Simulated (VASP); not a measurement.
# Sb2O3 (Fd-3m) in VASP: notebook

One crystal, Sb2O3, is run at these levels: rev-vdW-DF2; tasks: relaxation of cell and atoms.

Everything below comes from runs of VASP 6.6.1. Logs are shortened: lines on timing, memory, paths and dates and some standing lists are left out, and cuts for length are marked.

### Step 1. The crystal as given

Symmetry: Fd-3m, No. 227, cubic system. Conventional cell: a = 11.152 Å, b = 11.152 Å, c = 11.152 Å, α = 90.00°, β = 90.00°, γ = 90.00°. Sb (site symmetry 3m) has 3 O at 1.98 Å as nearest neighbours. Around O (site symmetry 2mm) lie 2 Sb at 1.98 Å.

Measurements of this composition are mostly on another form, of space group No. 56.

### Step 2. Relaxation of cell and atoms, rev-vdW-DF2

Input file INCAR:

```
SYSTEM = Sb2O3
PREC     = Accurate       ! precision mode
ENCUT    = 600            ! plane-wave cutoff, eV
EDIFF    = 1E-6           ! SCF threshold, eV
ISMEAR   = 0              ! smearing method
SIGMA    = 0.03           ! smearing width, eV
LREAL    = .False.        ! projectors in reciprocal space
LASPH    = .True.         ! aspherical terms in the spheres
NELM     = 80             ! most SCF steps
ALGO     = Normal         ! electronic algorithm
ISIF     = 3              ! what is computed and relaxed
LWAVE    = .False.        ! write WAVECAR
LCHARG   = .False.        ! write CHGCAR
GGA      = MK             ! functional
LUSE_VDW = .True.       
AGGAC    = 0.0          
PARAM1   = 0.1234       
PARAM2   = 0.711357     
ZAB_VDW  = -1.8867      
IBRION   = 2              ! ionic algorithm
NSW      = 90             ! ionic steps
EDIFFG   = -0.01          ! ionic threshold
KPAR     = 4
```

Input file KPOINTS:

```
regular mesh
0
Gamma
  4 4 4
  0 0 0
```

Input file POSCAR:

```
Sb2O3
1.0
    0.0000000000      5.5759500000      5.5759500000
    5.5759500000      0.0000000000      5.5759500000
    5.5759500000      5.5759500000      0.0000000000
Sb O
8 12
Direct
    0.8852700000      0.8852700000      0.8852700000
    0.9058100000      0.3647300000      0.3647300000
    0.8852700000      0.8852700000      0.3441900000
    0.3647300000      0.9058100000      0.3647300000
    0.3441900000      0.8852700000      0.8852700000
    0.3647300000      0.3647300000      0.3647300000
    0.8852700000      0.3441900000      0.8852700000
    0.3647300000      0.3647300000      0.9058100000
    0.8137500000      0.1862500000      0.1862500000
    0.4362500000      0.0637500000      0.4362500000
    0.1862500000      0.8137500000      0.8137500000
    0.0637500000      0.4362500000      0.0637500000
    0.1862500000      0.8137500000      0.1862500000
    0.4362500000      0.4362500000      0.0637500000
    0.8137500000      0.1862500000      0.8137500000
    0.0637500000      0.0637500000      0.4362500000
    0.4362500000      0.0637500000      0.0637500000
    0.1862500000      0.1862500000      0.8137500000
    0.0637500000      0.4362500000      0.4362500000
    0.8137500000      0.8137500000      0.1862500000
```

Potentials or basis: VASP PAW PBE potentials, release 64 (Sb, O).

On the command line:

```bash
> cat potpaw_PBE.64/Sb/POTCAR potpaw_PBE.64/O/POTCAR > POTCAR
> mpirun -np 4 vasp_std > vasp.out
```

OUTCAR:

```text
SYSTEM = Sb2O3
   PREC = Accurate
   ENCUT = 600
   EDIFF = 1E-6
   ISMEAR = 0
   LREAL = .False.
   LASPH = .True.
   NELM = 80
   ISIF = 3
   GGA = MK
   IBRION = 2
   NSW = 90
   EDIFFG = -0.01

 ion  position               nearest neighbor table
   1  0.885  0.885  0.885-  11 1.98  15 1.98  20 1.98   3 3.62   5 3.62   7 3.62
   2  0.906  0.365  0.365-  19 1.98  16 1.98  12 1.98   4 3.62   6 3.62   8 3.62
   3  0.885  0.885  0.344-  20 1.98  13 1.98   9 1.98   1 3.62   5 3.62   7 3.62
   4  0.365  0.906  0.365-  10 1.98  16 1.98  17 1.98   2 3.62   6 3.62   8 3.62
   5  0.344  0.885  0.885-  11 1.98  13 1.98  18 1.98   1 3.62   3 3.62   7 3.62
   6  0.365  0.365  0.365-  10 1.98  14 1.98  19 1.98   2 3.62   4 3.62   8 3.62
   7  0.885  0.344  0.885-  15 1.98   9 1.98  18 1.98   1 3.62   3 3.62   5 3.62
   8  0.365  0.365  0.906-  14 1.98  12 1.98  17 1.98   2 3.62   4 3.62   6 3.62
   9  0.814  0.186  0.186-   3 1.98   7 1.98
  10  0.436  0.064  0.436-   4 1.98   6 1.98
  11  0.186  0.814  0.814-   5 1.98   1 1.98
  12  0.064  0.436  0.064-   2 1.98   8 1.98
  13  0.186  0.814  0.186-   3 1.98   5 1.98
  14  0.436  0.436  0.064-   8 1.98   6 1.98
  15  0.814  0.186  0.814-   7 1.98   1 1.98
  16  0.064  0.064  0.436-   2 1.98   4 1.98
  17  0.436  0.064  0.064-   4 1.98   8 1.98
  18  0.186  0.186  0.814-   5 1.98   7 1.98
  19  0.064  0.436  0.436-   2 1.98   6 1.98
  20  0.814  0.814  0.186-   3 1.98   1 1.98

  LATTYP: Found a face centered cubic cell.
 ALAT       =    11.1519000000

  Lattice vectors:

 A1 = (   0.0000000000,   5.5759500000,   5.5759500000)
 A2 = (   5.5759500000,   0.0000000000,   5.5759500000)
 A3 = (   5.5759500000,   5.5759500000,   0.0000000000)

Analysis of symmetry for initial positions (statically):
=====================================================================
 Subroutine PRICEL returns:
 Original cell was already a primitive cell.

 Routine SETGRP: Setting up the symmetry group for a
 face centered cubic supercell.

 Subroutine GETGRP returns: Found 48 space group operations
 (whereof 24 operations were pure point group operations)
 out of a pool of 48 trial point group operations.

The static configuration has the point symmetry T_d .
 The point group associated with its full space group is O_h .

Analysis of symmetry for dynamics (positions and initial velocities):
=====================================================================
 Subroutine PRICEL returns:
 Original cell was already a primitive cell.

 Routine SETGRP: Setting up the symmetry group for a
 face centered cubic supercell.

 Subroutine GETGRP returns: Found 48 space group operations
 (whereof 24 operations were pure point group operations)
 out of a pool of 48 trial point group operations.

The dynamic configuration has the point symmetry T_d .
 The point group associated with its full space group is O_h .

 Subroutine INISYM returns: Found 48 space group operations
 (whereof 24 operations are pure point group operations),
 and found     1 'primitive' translations

----------------------------------------------------------------------------------------

                                     Primitive cell

  volume of cell :     346.7262

  direct lattice vectors                    reciprocal lattice vectors
     0.000000000  5.575950000  5.575950000    -0.089670818  0.089670818  0.089670818
     5.575950000  0.000000000  5.575950000     0.089670818 -0.089670818  0.089670818
     5.575950000  5.575950000  0.000000000     0.089670818  0.089670818 -0.089670818

  length of vectors
     7.885584113  7.885584113  7.885584113     0.155314413  0.155314413  0.155314413

  position of ions in fractional coordinates (direct lattice)
     0.885270000  0.885270000  0.885270000
     0.905810000  0.364730000  0.364730000
     0.885270000  0.885270000  0.344190000
     0.364730000  0.905810000  0.364730000
     0.344190000  0.885270000  0.885270000
     0.364730000  0.364730000  0.364730000
[... 12 lines left out ...]
     0.063750000  0.436250000  0.436250000
[... 47 lines left out ...]
   EDIFFG = -.1E-01   stopping-criterion for IOM
   NSW    =     90    number of steps for IOM
   IBRION =      2    ionic relax: 0-MD 1-quasi-New 2-CG
   NFREE  =      1    steps in history (QN), initial steepest desc. (CG)
   ISIF   =      3    stress and relaxation
   ISYM   =      2    0-nonsym 1-usesym 2-fastsym
   POTIM  = 0.5000    time-step for ionic-motion
   TEBEG  =    0.0;   TEEND  =   0.0 temperature during run
   PSTRESS=    0.0 pullay stress
   NELECT =     112.0000    total number of electrons
   NUPDOWN=      -1.0000    fix difference up-down
   EMIN   =  10.00;   EMAX   =-10.00  energy-range for DOS
   EFERMI =   0.00;   METHOD = LEGACY
   ISMEAR =     0;   SIGMA  =   0.03  broadening in eV -4-tet -1-fermi 0-gaus
   EFERMI_NEDOS =   21; number of points for ismear=-14 and -15
   IALGO  =     38    algorithm
   IMIX   =      4    mixing-type and parameters
     AMIX     =   0.40;   BMIX     =  1.00
     AMIX_MAG =   1.60;   BMIX_MAG =  1.00
  volume/ion in A,a.u.               =      17.34       116.99
  Fermi-wavevector in a.u.,A,eV,Ry     =   1.123273  2.122678 17.167044  1.261742
  Thomas-Fermi vector in A             =   2.259938
   LORBIT       =      0    0 simple, 1 ext, 2 COOP (PROOUT), +10 PAW based schemes
   GGA     = MK    functional components
   LHFCALC =     F    Hartree Fock is set to
   AEXX    =    0.0000 exact exchange contribution
   IVDW_NL    =     1    kernel type
   BPARAM     = 6.3000
   IVDW    =     0    specifies the selected vdW correction
   LEPSILON=     F    determine dielectric tensor
   LRPA    =     F    only Hartree local field effects (RPA)
 conjugate gradient relaxation of ions
 non-spin polarized calculation
 Gauss-broadening in eV      SIGMA  =   0.03
  energy-cutoff  :      600.00
  volume of cell :      346.73
 maximum number of plane-waves:     11618
 NGX is ok and might be reduce to    64
   NGX = 31   NGY = 31   NGZ = 31

--------------------------------------- Ionic step        1  -------------------------------------------

 number of electron     112.0000016 magnetization

 Free energy of the ion-electron system (eV)
  ---------------------------------------------------
  ext. energy  EPLUGINS =         0.00000000
  ---------------------------------------------------
  free energy    TOTEN  =       -89.41677847 eV

  energy without entropy =      -89.41677847  energy(sigma->0) =      -89.41677847

------------------------ aborting loop because EDIFF is reached ----------------------------------------

  FORCE on cell =-STRESS in cart. coord.  units (eV):
  Direction    XX          YY          ZZ          XY          YZ          ZX
  --------------------------------------------------------------------------------------
  -------------------------------------------------------------------------------------
  Total        9.8889885      9.8889885      9.8889885     -0.0000000     -0.0000000     -0.0000000
  in kB       45.6957539     45.6957539     45.6957539     -0.0000000     -0.0000000     -0.0000000
  external PRESSURE =      45.6957539 kB  Pullay stress =       0.0000000 kB
[... 151 lines left out ...]
  energy  without entropy=      -89.6301628784  energy(sigma->0) =      -89.63016288

Total vdW correction in eV:     23.2288731

[... ionic steps 4 to 10 ...]

--------------------------------------- Ionic step       11  -------------------------------------------

 number of electron     111.9999971 magnetization

------------------------ aborting loop because EDIFF is reached ----------------------------------------
[... 107 lines left out ...]
--------------------------------------- Ionic step       13  -------------------------------------------

 number of electron     111.9999972 magnetization

 Free energy of the ion-electron system (eV)
  ---------------------------------------------------
  ext. energy  EPLUGINS =         0.00000000
  ---------------------------------------------------
  free energy    TOTEN  =       -89.70084466 eV

  energy without entropy =      -89.70084466  energy(sigma->0) =      -89.70084466

 E-fermi :   4.1460     XC(G=0):  -9.7864

 val. band max:        3.9934691249   @ k =   0.5000   0.0000   0.0000
 cond. band min:       6.9001256073   @ k =   0.0000   0.0000   0.0000
 fundamental gap:      2.9066564825
 Fermi energy:         4.1460404540

 k-point     1 :       0.0000    0.0000    0.0000
  band No.  band energies     occupation
      1     -14.4723      2.00000
      2     -13.5847      2.00000
      3     -13.1759      2.00000
      4     -13.1759      2.00000
      5     -13.1759      2.00000
      6     -13.1405      2.00000
[... 600 lines left out ...]
  energy  without entropy=      -89.7008446638  energy(sigma->0) =      -89.70084466

Total vdW correction in eV:     22.8722405

 reached required accuracy - stopping structural energy minimisation
```

It took 57 min on 4 MPI ranks of Intel Xeon 6975P-C (Granite Rapids), shared host; peak memory 1.9 GiB.

Results:

| Property | Result |
| --- | --- |
| Free energy | -89.7008 eV |
| Relaxed volume | 16.99 Å³/atom |
| Relaxed cell | a = 7.833 Å, b = 7.833 Å, c = 7.833 Å, α = 60.00°, β = 60.00°, γ = 60.00° |
| Space group after relaxing (to 0.05 Å) | Fd-3m (No. 227) |
| Energy gained by relaxing | 14.2 meV/atom |
| Ionic steps | 13 |
| Pressure after relaxing | 0.1 GPa |
| Largest force after relaxing | 0.008 eV/Å |
| Band gap on the k mesh | 2.91 eV, indirect (least direct gap 3.17 eV) |

Forces in eV/Å, atoms in the order of the input:
```
Sb  -0.005 -0.005 -0.005
Sb   0.005 -0.005 -0.005
Sb   0.005  0.005 -0.005
Sb  -0.005  0.005 -0.005
Sb  -0.005  0.005  0.005
Sb   0.005  0.005  0.005
Sb   0.005 -0.005  0.005
Sb  -0.005 -0.005  0.005
O    0.000  0.000  0.000
O    0.000  0.000  0.000
O    0.000  0.000  0.000
O    0.000  0.000  0.000
O    0.000  0.000  0.000
O    0.000  0.000  0.000
O    0.000  0.000  0.000
O    0.000  0.000  0.000
O    0.000  0.000  0.000
O    0.000  0.000  0.000
O    0.000  0.000  0.000
O    0.000  0.000  0.000
```

The path:
| step | energy change (eV) | largest force (eV/Å) | pressure (GPa) | volume (Å³) |
| --- | --- | --- | --- | --- |
| 1 | 0.0000 | 1.0744 | 4.57 | 346.73 |
| 2 | 0.4869 | 1.8173 | -7.69 | 372.13 |
| 3 | -0.2134 | 0.2206 | -0.37 | 355.32 |
| 4 | -0.2135 | 0.2251 | -0.27 | 355.12 |
| 5 | -0.2360 | 0.1307 | -0.29 | 354.40 |
| 6 | -0.2474 | 0.1728 | -0.32 | 353.22 |
| 7 | -0.2611 | 0.1127 | -0.42 | 350.58 |
| 8 | -0.2790 | 0.0775 | -0.61 | 342.74 |
| 9 | -0.2690 | 0.2535 | 1.29 | 336.12 |
| 10 | -0.2828 | 0.0498 | 0.03 | 340.44 |
| 11 | -0.2841 | 0.0108 | -0.02 | 340.00 |
| 12 | -0.2841 | 0.0120 | -0.02 | 339.99 |
| 13 | -0.2841 | 0.0083 | 0.09 | 339.83 |

Final structure:
```xyz
20
Lattice="0.0000 5.5387 5.5387 5.5387 0.0000 5.5387 5.5387 5.5387 0.0000" Properties=species:S:1:pos:R:3 pbc="T T T"
Sb    9.7739    9.7739    9.7739
Sb    4.0730    7.0045    7.0045
Sb    6.8424    6.8424    9.7739
Sb    7.0045    4.0730    7.0045
Sb    9.7739    6.8424    6.8424
Sb    4.0730    4.0730    4.0730
Sb    6.8424    9.7739    6.8424
Sb    7.0045    7.0045    4.0730
O     2.1189    5.5387    5.5387
O     2.7694    4.8883    2.7694
O     8.9586    5.5387    5.5387
O     2.7694    0.6505    2.7694
O     5.5387    2.1189    5.5387
O     2.7694    2.7694    4.8883
O     5.5387    8.9586    5.5387
O     2.7694    2.7694    0.6505
O     0.6505    2.7694    2.7694
O     5.5387    5.5387    2.1189
O     4.8883    2.7694    2.7694
O     5.5387    5.5387    8.9586
```

Levels at points of the mesh, in eV from the valence-band top:
```
           k point  band 53  band 54  band 55  band 56  band 57  band 58  band 59  band 60
(0.00, 0.00, 0.00)    -0.36    -0.26    -0.26    -0.26     2.91     2.91     2.91     3.70
(0.50, 0.00, 0.00)    -0.21    -0.21     0.00     0.00     3.46     3.70     3.70     4.29
(0.50, 0.50, 0.00)    -0.25    -0.25    -0.02    -0.02     3.82     3.82     4.13     4.13
```

Caveat: the PAW data sets were made with another functional, which shifts forces and pressure a little; spin-orbit coupling is left out, which moves the levels of the heavy elements. A k mesh can miss the band edges.

### Step 3. Relaxation of cell and atoms, rev-vdW-DF2

This run uses another cell than the first one, of 16.99 Å³/atom, 0.980 times its volume.

INCAR: that of step 2 with these lines changed.

```diff
@@ -3,3 +3,3 @@
 ENCUT    = 600            ! plane-wave cutoff, eV
-EDIFF    = 1E-6           ! SCF threshold, eV
+EDIFF    = 1E-7           ! SCF threshold, eV
 ISMEAR   = 0              ! smearing method
@@ -21,3 +21,3 @@
 NSW      = 90             ! ionic steps
-EDIFFG   = -0.01          ! ionic threshold
+EDIFFG   = -0.005         ! ionic threshold
 KPAR     = 4
```

KPOINTS is that of step 2.

Input file POSCAR:

```
Sb2O3                                   
1.0
    0.0000000000      5.5387463408      5.5387463408
    5.5387463408      0.0000000000      5.5387463408
    5.5387463408      5.5387463408      0.0000000000
  Sb              O             
     8    12
Direct
     0.8823189855105014    0.8823189855105014    0.8823189855105014
     0.8969569565315115    0.3676810144894986    0.3676810144894986
     0.8823189855105014    0.8823189855105014    0.3530430434684885
     0.3676810144894986    0.8969569565315115    0.3676810144894986
     0.3530430434684885    0.8823189855105014    0.8823189855105014
     0.3676810144894986    0.3676810144894986    0.3676810144894986
     0.8823189855105014    0.3530430434684885    0.8823189855105014
     0.3676810144894986    0.3676810144894986    0.8969569565315115
     0.8087214778971908    0.1912785221028091    0.1912785221028091
     0.4412785221028091    0.0587214778971909    0.4412785221028091
     0.1912785221028091    0.8087214778971908    0.8087214778971908
     0.0587214778971909    0.4412785221028091    0.0587214778971909
     0.1912785221028091    0.8087214778971908    0.1912785221028091
     0.4412785221028091    0.4412785221028091    0.0587214778971909
     0.8087214778971908    0.1912785221028091    0.8087214778971908
     0.0587214778971909    0.0587214778971909    0.4412785221028091
     0.4412785221028091    0.0587214778971909    0.0587214778971909
     0.1912785221028091    0.1912785221028091    0.8087214778971908
     0.0587214778971909    0.4412785221028091    0.4412785221028091
     0.8087214778971908    0.8087214778971908    0.1912785221028091
```

Potentials or basis: VASP PAW PBE potentials, release 64 (Sb, O).

On the command line:

```bash
> cat potpaw_PBE.64/Sb/POTCAR potpaw_PBE.64/O/POTCAR > POTCAR
> mpirun -np 4 vasp_std > vasp.out
```

Run time: 31 min. Hardware: 4 MPI ranks of Intel Xeon 6975P-C (Granite Rapids), shared host; peak memory 1.9 GiB.

It converged, with:

```yaml
Free_energy: -89.6922 eV
Relaxed_volume: 17.04 Å³/atom
Relaxed_cell: a = 7.840 Å, b = 7.840 Å, c = 7.840 Å, α = 60.00°, β = 60.00°, γ = 60.00°
Space_group_after_relaxing_to_0.05_Å: Fd-3m (No. 227)
Energy_gained_by_relaxing: 0.0 meV/atom
Ionic_steps: 7
Pressure_after_relaxing: 0.0 GPa
Largest_force_after_relaxing: 0.005 eV/Å
Band_gap_on_the_k_mesh: 2.91 eV, indirect (least direct gap 3.17 eV)
```

Forces on the atoms (eV/Å):
```
Sb   0.001  0.001  0.001
Sb  -0.001  0.001  0.001
Sb  -0.001 -0.001  0.001
Sb   0.001 -0.001  0.001
Sb   0.001 -0.001 -0.001
Sb  -0.001 -0.001 -0.001
Sb  -0.001  0.001 -0.001
Sb   0.001  0.001 -0.001
O   -0.005  0.000  0.000
O    0.000 -0.005  0.000
O    0.005  0.000  0.000
O    0.000  0.005  0.000
O    0.000 -0.005  0.000
O    0.000  0.000 -0.005
O    0.000  0.005  0.000
O    0.000  0.000  0.005
O    0.005  0.000  0.000
O    0.000  0.000 -0.005
O   -0.005  0.000  0.000
O    0.000  0.000  0.005
```

The path:
| step | energy change (eV) | largest force (eV/Å) | pressure (GPa) | volume (Å³) |
| --- | --- | --- | --- | --- |
| 1 | 0.0000 | 0.0085 | 0.11 | 339.83 |
| 2 | 0.0001 | 0.0385 | -0.12 | 340.38 |
| 3 | -0.0001 | 0.0107 | 0.01 | 340.06 |
| 4 | -0.0001 | 0.0078 | 0.01 | 340.17 |
| 5 | -0.0002 | 0.0066 | 0.01 | 340.51 |
| 6 | -0.0002 | 0.0076 | 0.01 | 340.65 |
| 7 | -0.0002 | 0.0046 | -0.02 | 340.81 |

Final structure:
```
Sb O
1.0
     0.00000    5.54403    5.54403
     5.54403    0.00000    5.54403
     5.54403    5.54403    0.00000
Sb O
8 12
Direct
  0.88243 0.88243 0.88243
  0.89729 0.36757 0.36757
  0.88243 0.88243 0.35271
  0.36757 0.89729 0.36757
  0.35271 0.88243 0.88243
  0.36757 0.36757 0.36757
  0.88243 0.35271 0.88243
  0.36757 0.36757 0.89729
  0.80883 0.19117 0.19117
  0.44117 0.05883 0.44117
  0.19117 0.80883 0.80883
  0.05883 0.44117 0.05883
  0.19117 0.80883 0.19117
  0.44117 0.44117 0.05883
  0.80883 0.19117 0.80883
  0.05883 0.05883 0.44117
  0.44117 0.05883 0.05883
  0.19117 0.19117 0.80883
  0.05883 0.44117 0.44117
  0.80883 0.80883 0.19117
```

Levels at points of the mesh, in eV from the valence-band top:
| k point | band 54 | band 55 | band 56 | band 57 | band 58 | band 59 |
| --- | --- | --- | --- | --- | --- | --- |
| (0.00, 0.00, 0.00) | -0.26 | -0.26 | -0.26 | 2.91 | 2.91 | 2.91 |
| (0.50, 0.00, 0.00) | -0.21 | 0.00 | 0.00 | 3.47 | 3.71 | 3.71 |
| (0.50, 0.50, 0.00) | -0.25 | -0.02 | -0.02 | 3.82 | 3.82 | 4.13 |

Caveat: the PAW data sets were made with another functional, which shifts forces and pressure a little; spin-orbit coupling is left out, which moves the levels of the heavy elements.
